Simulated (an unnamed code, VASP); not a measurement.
# BaO: VASP beside the unnamed code, part 2 of 2

Aim: how closely do two programs agree when they are given the same cell, functional and k mesh? The cell is taken from a series of runs on this material, whose earlier steps may have relaxed, scaled, displaced or heated it; both programs get it as it stands.

VASP 6.6.1 and the unnamed code.

So far: Starting point; VASP: relaxation of cell and atoms, BLYP.

**3. The unnamed code: relaxation of cell and atoms, BLYP**

Level of this step: the unnamed code beside VASP: Kohn-Sham DFT, plane waves, BLYP (unnamed code).

The unnamed code runs on its default PAW (the set named soft_2) files.

The same cell, functional (in two slightly different forms), mesh and smearing now go to the unnamed code, which takes its cutoff from its data sets.

input.yaml reads:

```yaml
crystal:
  lattice:
    - [0.0, 2.7903917095, 2.7903917095]
    - [2.7903917095, 0.0, 2.7903917095]
    - [2.7903917095, 2.7903917095, 0.0]
  atoms:
    - { symbol: Ba, position: [0.0, 0.0, 0.0] }
    - { symbol: O, position: [0.5, 0.5, 0.5] }
kpoints:
  mp_grid: { grid: [8, 8, 8] }
hamiltonian:
  xc: blyp
scf:
  occupations: { method: gaussian, width: 0.02 }
output:
  forces: true
  stress: true
  eigenvalues: true
relax:
  adjacent_minimum: "off"
  f_tol: 0.005
  max_steps: 60
  cell: { stress_tol: 0.03 }
```

Started as:

```
$ dft run input.yaml --threads 4 --pin off --max-ram 8192MiB --backend cpu --events-out ev --progress --plain --runs-dir out
```

Numbers of over 12 decimals in the logs are rounded to 6 here.

Log:

```text
Engine: dft, aarch64-unknown-linux-gnu
Pseudopotentials: kind: paw
Pseudopotential: Ba, paw, valence charge 10, recommended cutoff 420 eV (normal), Ba.paw
Pseudopotential: O, paw, valence charge 6, recommended cutoff 420 eV (normal), O.paw
Functional definition: BLYP
  parameter beta = 0.0042
  parameter a = 0.04918
  parameter b = 0.132
  parameter c = 0.2533
  parameter d = 0.349
  exchange = b88_x(beta = beta)
  correlation = lyp_c(a = a, b = b, c = c, d = d)
Crystal: 2 atoms, lattice volume = 43.454 Å³
Basis set: ecut = 420 eV, 869 PW (Γ), exchange–correlation on 54×54×54 points (8 copies of the dense FFT grid, shifted against one another)
Bands: 12, of which v1, the nominal top of the filled ones, is band 8 counted from 1 (7 counted from 0)
Symmetry: 48 space group operations
Space group: Fm-3m (ITA 225), of the structure as read, at distance tolerance 3.5e-5 Å
k-points: 29 of 512
Non-local potential: Ba, projectors of the file, l = 0: 3, l = 1: 2, l = 2: 2, l = 3: 2
Non-local potential: O, projectors of the file, l = 0: 2, l = 1: 2, l = 2: 1
PAW form: soft (Blöchl's): semilocal exchange-correlation on the pseudo side does not see the compensation charge
PAW frozen core: Ba, regenerated for the run's functional, and the local potential with it (the file was generated under x = pbe(κ = 0.804, μ = 0.219515), c = pbe(β = 0.066725))
PAW frozen core: O, regenerated for the run's functional, and the local potential with it (the file was generated under x = pbe(κ = 0.804, μ = 0.219515), c = pbe(β = 0.066725))
PAW one-centre angular grid: Ba, 194 points (default); XC on 64 Gauss nodes
PAW one-centre angular grid: O, 110 points (default); XC on 64 Gauss nodes
Initial density: superposition of atomic densities (neutral atoms: chi_scale 0, normalization atom), corrected by the library's trained network
Initial wavefunctions: pseudopotential atomic-orbital guess
Functional: x = b88, c = lyp
SCF iter   1: F=—  HF=-6540.504661 eV  |F-HF|=—  |Δ(HF+E_count)|=         —  Δρ=1.68e-2  dr2=1.08e-1  ethr=1.77e-3  ⟨swp⟩=8.6  Hψ=2909  notcnv=0
preconditioner: auto → none  [insulator: Δε(μ)=2.480 eV  Ē_g=13.384 eV  σ=0.020 eV  W_gap=1.00  n_scr=14 (ndim 8)  ℏωp=21.1 eV  f_vac=0.000  D(μ)=0.00/eV (n_scr^D=0)  ε∞_Penn≈3.5]
SCF iter   2: F=—  HF=-6540.485260 eV  |F-HF|=—  |Δ(HF+E_count)|=   1.94e-2  Δρ=1.28e-3  dr2=4.58e-4  ethr=6.77e-4  ⟨swp⟩=2.2  Hψ=780  notcnv=0
SCF iter   3: F=—  HF=-6540.485305 eV  |F-HF|=—  |Δ(HF+E_count)|=   4.51e-5  Δρ=4.30e-4  dr2=4.59e-5  ethr=2.86e-6  ⟨swp⟩=2.7  Hψ=676  notcnv=0
SCF iter   4: F=—  HF=-6540.485305 eV  |F-HF|=—  |Δ(HF+E_count)|=   1.88e-8  Δρ=8.76e-5  dr2=2.42e-6  ethr=2.87e-7  ⟨swp⟩=2.1  Hψ=604  notcnv=0
iter 5 did not close the SCF: its close was put off for the readings that it lacked (scf_convergence_deferred on its scf_iter line)
SCF iter   5: F=-6540.485309 eV  HF=-6540.485309 eV  |F-HF|=3.14e-8  |Δ(HF+E_count)|=   3.32e-6  Δρ=6.18e-6  dr2=9.33e-9  ethr=1.51e-8  ⟨swp⟩=2.2  Hψ=540  notcnv=0
SCF iter   6: F=-6540.485309 eV  HF=-6540.485309 eV  |F-HF|=3.82e-11  |Δ(HF+E_count)|=   3.56e-8  Δρ=3.29e-7  dr2=2.18e-11  ethr=5.83e-11  ⟨swp⟩=2.7  Hψ=1354  notcnv=0
SCF 1 converged in 6 iterations: F = -6540.485309 eV  dr2 = 2.18e-11
  greatest PAW one-centre occupation: 0.956 electrons in one spin orbital (limit 2), on the Ba atom at site 0 (counted from 0), in its partial waves of l = 0
relax step   1: F+E_penalty+E_count = -6540.48530880 eV  Δ(F+E_penalty+E_count) = +0.000e0 eV  max|allowed force component| = 2.153e-29 eV/Å  Δτ_max = 0.0000 Å  P = +2.581 GPa  Ω = 43.454 Å³  (6 SCF iters, dr2 threshold 1.00e-7 eV, accepted)
[...]
relax step   5: F+E_penalty+E_count = -6540.49801708 eV  Δ(F+E_penalty+E_count) = -3.746e-3 eV  max|allowed force component| = 1.080e-29 eV/Å  Δτ_max = 0.0000 Å  P = +0.124 GPa  Ω = 45.004 Å³  stress off target by 1.24e-1 GPa  SCF on the basis re-selected at this cell (its energy is not comparable with the rows above)  (6 SCF iters)
[...]
relax step   6: F+E_penalty+E_count = -6540.49789441 eV  Δ(F+E_penalty+E_count) = +1.227e-4 eV  max|allowed force component| = 3.944e-29 eV/Å  Δτ_max = 0.0000 Å  P = +0.009 GPa  Ω = 45.083 Å³  energy of the carried Pulay correction = -1.552e-4 eV  (6 SCF iters, dr2 threshold 3.84e-8 eV, accepted)
[...]
relax step   7: F+E_penalty+E_count = -6540.49815504 eV  Δ(F+E_penalty+E_count) = -2.606e-4 eV  max|allowed force component| = 5.575e-29 eV/Å  Δτ_max = 0.0000 Å  P = +0.012 GPa  Ω = 45.083 Å³  stress off target by 1.19e-2 GPa  SCF on the basis re-selected at this cell (its energy is not comparable with the rows above)  (8 SCF iters)
basis re-selected at this cell: Δ(F+E_penalty+E_count) = -2.606e-4 eV, ΔP = +0.003 GPa vs the last step (what re-selecting the basis moved, of the pressure what is left beyond the Pulay correction that the steps carried, after the strain that the cell walked since its last selection, with what the two solves' SCF thresholds leave and, on support functions, any second-order correction that the steps lacked; it is no m [...]
SCF converged after 8 iterations
Free energy (F): -6540.498155 eV
Harris-Foulkes:  -6540.498155 eV  (|F-HF|=9.09e-13)
Internal energy: -6540.498155 eV  (E = F + TS)
E sigma→0 (E₀):  -6540.498155 eV
Fermi energy:    9.337347 eV
--- Per-component energies (eV) ---
  E_band       = -20.757554
  E_kinetic    = 343.820164
  E_local      = -590.746523  (includes V_loc(G=0)·N_el)
  E_nonlocal   = 106.101035
  E_hartree    = 209.760431
  E_xc         = -240.424045
  E_vxc        = -227.541950  (∫ρ·V_xc dr)
  E_paw        = -5407.819733  (= ΣΔE_a)
  E_vpaw       = -71.913544  (= ΣTr[D̂ρ^β])
  E_aug_tail   = 0.002408  (compensation charges beyond the density's cutoff)
  E_ewald      = -961.275060
  E_core_change = 0.083168  (= ΣΔE_core)
  E_smearing   = -0.000000  (= −TS)
  E_closure    = -0.000000  (closes the sum)
  Σ components = -6540.498155   (vs F -6540.498155, Δ=0.00e0)
--- Forces (eV/Å), atoms counted from 1 ---
  atom   1  Ba    -0.00000000    -0.00000000    -0.00000000
  atom   2  O      0.00000000     0.00000000    -0.00000000
  max |Σ_I F_I| component: 1.07e-28 eV/Å
--- Stress (GPa, compression-positive) ---
        0.011945      -0.000000      -0.000000
       -0.000000       0.011945       0.000000
       -0.000000      -0.000000       0.011945
  P = ⅓ Tr σ = 0.0119 GPa (0.119 kbar)
--- Band table (eV; the first three rows and the last of 29) ---
  k-point 0: bands = [... 4 lower, -2.3444, 7.8710, 7.8710, 7.8710, 11.7044, 12.9653, 12.9653, 12.9653]
  k-point 1: bands = [... 4 lower, -2.3602, 7.5857, 7.7144, 7.7144, 12.2983, 12.8043, 13.2085, 13.2085]
  k-point 2: bands = [... 4 lower, -2.3979, 7.0486, 7.3739, 7.3739, 12.6615, 13.8019, 13.8738, 13.8738]
  k-point 28: bands = [... 4 lower, -2.4101, 7.0512, 7.9991, 7.9991, 12.8132, 12.8132, 14.8538, 17.2334]
--- Relaxed structure (5 steps of the walk, 4 accepted, 2 SCFs on fresh bases) ---
  F+E_penalty+E_count = -6540.49815504 eV   max|allowed force component| = 5.575e-29 eV/Å   (the final SCF, on the basis selected at the relaxed cell)
  cell:  # Å, volume = 45.0828 Å³
    - [0, 2.824838, 2.824838]
    - [2.824838, 0, 2.824838]
    - [2.824838, 2.824838, 0.0]
  atoms:
    - { symbol: Ba, position: [0, 0, 0] }
    - { symbol: O, position: [0.500000, 0.500000, 0.500000] }
```

Run time: 3.2 s. Hardware: 4 threads of Arm Neoverse V1, shared host; peak memory 0.32 GiB.

Reading the cycles: dr2 is the Hartree energy of the density residual (eV), the measure of convergence; HF is the Harris–Foulkes estimate of the energy, which meets the free energy F at convergence.

**4. Comparison**

Known differences besides the potentials themselves: the cutoff is 420 eV in the unnamed code and 600 eV in VASP; the unnamed code makes its cores anew for this functional, VASP keeps those of its PBE data sets; VASP's log shows a relativistic correction to its local exchange, the unnamed code's none; the unnamed code adds a Pulay correction to the stress that steers its cell, VASP none. Total energies have different zeros and are not compared.

Compared:

```tsv
quantity	unnamed code	VASP	difference
volume (Å³)	45.08	46.03	-2.06 %
edge a after relaxation, in the typed setting (Å)	3.995	4.023	-0.69 %
```

**5. Results**

```yaml
difference_in_volume_relaxation_of_cell_and_atoms_blyp: -2.1 %
```

The difference in volume is -2.1 % (relaxation of cell and atoms, BLYP), beyond the 1.2 % picked in this series as the mark of a large difference, as far as the stopping tolerances let one tell. What causes the difference of the relaxation of cell and atoms, BLYP pair stays open here. How closely two codes agree says nothing of how well the functional describes the real material.

[Lines on the potential files, build, host, timing and source positions are cut from VASP's logs without a mark.]

[Logs are printed without paths, hosts, clocks, repeated set-up lines and the standing remarks that a program may print on its own settings, such as how far it seeks lower states.]

[Hosts, paths, dates, database ids (printed as entryN), source tags and the programs' standing remarks are cut or masked in the printed files.]

[VASP runs that did not converge can be left out without a line of their own.]
